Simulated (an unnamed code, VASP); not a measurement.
# Cross-check of LaSe between VASP and the unnamed code, part 2 of 2

Wanted: the spread between two codes on one cell, functional and k mesh.

VASP 6.6.1 and the unnamed code.

So far. Step 4 (Comparison): The walks stopped with -0.01 GPa left in the unnamed code and 0.00 GPa in VASP; each walk ends within a tolerance, so the volume difference is uncertain by about these residues over the bulk modulus, most in soft cells.

## (5) VASP: relaxation of cell and atoms, PBEsol, spin-orbit coupling

Level of this step: PBEsol, spin-orbit coupling; plane waves and PAW (La, Se) (VASP).

The relaxed volume is the usual yardstick between codes: its relative difference is about their pressure difference at one cell divided by the bulk modulus. The cell compared in this pair holds 54.51 Å³, against 57.31 Å³ for the pair before.

File INCAR:

```
SYSTEM = LaSe
PREC = Accurate
ENCUT = 450
EDIFF = 1E-06
NELM = 100
ISMEAR = 1
SIGMA = 0.15
LREAL = .FALSE.
ALGO = Normal
GGA = PS
LNONCOLLINEAR = .TRUE.
MAGMOM = 0 0 0 0 0 0
NBANDS = 28
GGA_COMPAT = .FALSE.
LASPH = .TRUE.
LSORBIT = .TRUE.
LMAXMIX = 6
LORBIT = 11
LWAVE = .FALSE.
LCHARG = .FALSE.
KPAR = 2
IBRION = 2
NSW = 50
ISIF = 3
EDIFFG = -0.004
```

File POSCAR:

```
LaSe
1.0
    0.0000000000      3.0094578406      3.0094578406
    3.0094578406      0.0000000000      3.0094578406
    3.0094578406      3.0094578406      0.0000000000
La Se
1 1
Direct
    0.0000000000      0.0000000000      0.0000000000
    0.5000000000      0.5000000000      0.5000000000
```

File KPOINTS:

```
Automatic mesh
0
Gamma
10 10 10
0 0 0
```

PAW data sets: La and Se (PBE family, release 64).

Started as:

```console
$ mpirun -np 2 vasp_ncl
```

Numbers of over 12 decimals in the logs are rounded to 6 here.

Log:

```text
[banner, memory and clock lines left out]
running    2 mpi-ranks, on    1 nodes
[...]
|                                                                             |
|               ----> ADVICE to this user running VASP <----                  |
|                                                                             |
|     You enforced a specific xc type in the INCAR file but a different       |
|     [... a line on the potential file left out ...]
|     I HOPE YOU KNOW WHAT YOU ARE DOING!                                     |
|                                                                             |

 LDA part: xc-table for (Slater+PW92), standard interpolation
 POSCAR, INCAR and KPOINTS ok, starting setup
[...]
entering main loop
       N       E                     dE             d eps       ncg     rms          rms(c)
DAV:   1     0.173895818529E+03    0.17390E+03   -0.54414E+03  2664   0.144E+03
DAV:   2     0.145601324977E+02   -0.15934E+03   -0.15077E+03  3544   0.265E+02
DAV:   3    -0.117769526548E+02   -0.26337E+02   -0.25087E+02  3984   0.143E+02
DAV:   4    -0.135111298865E+02   -0.17342E+01   -0.17095E+01  4804   0.334E+01
[...]
DAV:  14    -0.135638423336E+02   -0.59744E-05   -0.23883E-05  5112   0.333E-02    0.914E-03
DAV:  15    -0.135638441353E+02   -0.18017E-05   -0.10828E-05  4768   0.206E-02    0.295E-03
DAV:  16    -0.135638441236E+02    0.11717E-07   -0.15523E-06  4120   0.999E-03
   1 F= -.13563844E+02 E0= -.13564045E+02  d E =-.135638E+02  mag=    -0.0000    -0.0000    -0.0000
[...]
N       E                     dE             d eps       ncg     rms          rms(c)
DAV:   1    -0.135638758220E+02   -0.31687E-04   -0.96088E-04  3856   0.296E-01    0.299E-02
DAV:   2    -0.135638495468E+02    0.26275E-04   -0.91976E-05  4976   0.134E-01    0.126E-02
DAV:   3    -0.135638428156E+02    0.67311E-05   -0.34421E-05  4200   0.567E-02    0.362E-03
DAV:   4    -0.135638431277E+02   -0.31213E-06   -0.30325E-06  4152   0.230E-02
   2 F= -.13563843E+02 E0= -.13564045E+02  d E =0.995862E-06  mag=    -0.0000    -0.0000     0.0000
 trial-energy change:    0.000001  1 .order   -0.000001   -0.000005    0.000004
 step:   0.6015(harm=  0.6015)  dis= 0.00000  next Energy=   -13.563846 (dE=-0.163E-05)
 reached required accuracy - stopping structural energy minimisation
```

Hardware: 2 MPI ranks of Intel Xeon Platinum 8488C (Sapphire Rapids), shared host.

From OUTCAR (step 5):

```text
  Total        0.0057315      0.0057315      0.0057315     -0.0000000      0.0000000      0.0000000
  in kB        0.1685609      0.1685609      0.1685609     -0.0000000      0.0000000      0.0000000
  external PRESSURE =       0.1685609 kB  Pullay stress =       0.0000000 kB

 POSITION                                       TOTAL-FORCE (eV/Angst)
 -----------------------------------------------------------------------------------
      3.00883      0.00000      3.00883        -0.000000     -0.000000      0.000000
      3.00883      3.00883      3.00883         0.000000      0.000000     -0.000000
 -----------------------------------------------------------------------------------
    total drift:                                0.000000      0.000000      0.000000

  FREE ENERGIE OF THE ION-ELECTRON SYSTEM (eV)
  ---------------------------------------------------
  free  energy   TOTEN  =       -13.5638431277 eV

  energy  without entropy=      -13.5644491159  energy(sigma->0) =      -13.56404512

 magnetization (x)
# of ion       s       p       d       f       tot
--------------------------------------------------
    1        0.000  -0.000   0.000  -0.000   0.000
    2        0.000   0.000  -0.000   0.000   0.000
--------------------------------------------------
tot          0.000   0.000   0.000  -0.000   0.000

 magnetization (y)
# of ion       s       p       d       f       tot
--------------------------------------------------
    1        0.000  -0.000  -0.000   0.000   0.000
    2        0.000   0.000   0.000   0.000   0.000
--------------------------------------------------
tot          0.000   0.000  -0.000   0.000   0.000

 magnetization (z)
# of ion       s       p       d       f       tot
--------------------------------------------------
    1       -0.000   0.000  -0.000   0.000  -0.000
    2        0.000   0.000  -0.000   0.000   0.000
--------------------------------------------------
tot         -0.000   0.000  -0.000   0.000  -0.000

[... 1 part as in an earlier step ...]

[... 3 further parts left out ...]
[key lines of the parts left out:]
E-fermi :   8.0876
```

## (6) the unnamed code: relaxation of cell and atoms, PBEsol, spin-orbit coupling

The same cell, functional, mesh and smearing now go to the unnamed code, which takes its cutoff from its data sets.

The cell comes out of the VASP series on this material, whose earlier steps may have relaxed, scaled or displaced it; both programs get it as it stands.

File input.yaml:

```yaml
crystal:
  lattice:
    - [0.0, 3.0094578406, 3.0094578406]
    - [3.0094578406, 0.0, 3.0094578406]
    - [3.0094578406, 3.0094578406, 0.0]
  atoms:
    - { symbol: La, position: [0.0, 0.0, 0.0] }
    - { symbol: Se, position: [0.5, 0.5, 0.5] }
hamiltonian:
  xc: pbesol
  pseudopotentials: { kind: paw_fr }
magnetization:
  noncollinear: true
  spin_orbit: true
kpoints:
  mp_grid: { grid: [10, 10, 10] }
scf:
  occupations: { method: methfessel_paxton, width: 0.15 }
relax:
  f_tol: 0.01
  max_steps: 60
  cell: { stress_tol: 0.05 }
output:
  forces: true
  stress: true
  write_density: true
  write_potential: true
  elf: true
  volumetric_format: npy
```

Started as:

```console
$ dft run input.yaml --threads 4 --pin off --max-ram 9216MiB --backend cpu --events-out ev --progress --plain --runs-dir out
```

Log:

```text
[...]
non-collinear run that drives no moment, with spin-orbit: no starting moment large enough to seed its density (crystal.atoms[].spin), no starting occupations that ask for one, no magnetisation constraint and no magnetic field, so the semilocal B_xc is pinned to zero
Crystal: 2 atoms, lattice volume = 54.512 Å³
[...]
--- Relaxed structure (1 steps of the walk, 1 accepted, 1 SCFs on fresh bases) ---
[...]
cell:  # Å, volume = 54.5123 Å³
    - [0.0, 3.0094578406, 3.0094578406]
    - [3.0094578406, 0.0, 3.0094578406]
    - [3.0094578406, 3.0094578406, 0.0]
  atoms:
    - { symbol: La, position: [0.0, 0.0, 0.0] }
    - { symbol: Se, position: [0.5, 0.5, 0.5] }
[key lines of the parts left out:]
SCF converged after 5 iterations
Magnetization: |M| = 0.0000 μB,  M = (+0.0000, +0.0000, +0.0000) μB
Free energy (F): -11594.904510 eV
Fermi energy:    12.324633 eV
P = ⅓ Tr σ = 0.0078 GPa (0.078 kbar)
```

It took 11 s on 4 threads of Intel Xeon 6975P-C (Granite Rapids), shared host; peak memory 0.7 GiB.

## (7) Side by side

What differs besides the data sets and the points named for the pairs above, as far as they apply: spin-orbit coupling enters by fully relativistic files in the unnamed code and inside the spheres in VASP; the data sets hold 27 valence electrons in the unnamed code (fully relativistic PAW (standard-fr) files) and 17 in VASP; the unnamed code makes its cores anew for this functional, VASP keeps those of its PBE data sets. Total energies have different zeros and are not compared.

Compared:

```tsv
quantity	unnamed code	VASP	difference
volume (Å³)	54.51	54.48	+0.06 %
edge a after relaxation, in the typed setting (Å)	4.256	4.255	+0.02 %
```

The walks stopped with 0.01 GPa left in the unnamed code and 0.02 GPa in VASP; each walk ends within a tolerance, so the volume difference is uncertain by about these residues over the bulk modulus, most in soft cells.

## (8) Outcome

```yaml
difference_in_volume_relaxation_of_cell_and_atoms_pbe: 0.16 %
difference_in_volume_relaxation_of_cell_and_atoms_pbesol_spin_orbit_coupling: 0.063 %
```

**Reading.** The difference in volume is 0.16 % (relaxation of cell and atoms, PBE), within the 1.2 % picked in this series as the mark of a large difference, as far as the stopping tolerances let one tell. Differences of this kind measure data sets and numerical settings, not the functional's error against experiment.

[Lines on the potential files, build, host, timing and source positions are cut from VASP's logs without a mark.]

[Logs are printed without paths, hosts, clocks, repeated set-up lines and the standing remarks that a program may print on its own settings, such as how far it seeks lower states.]

[Hosts, paths, dates, database ids (printed as entryN), source tags and the programs' standing remarks are cut or masked in the printed files.]
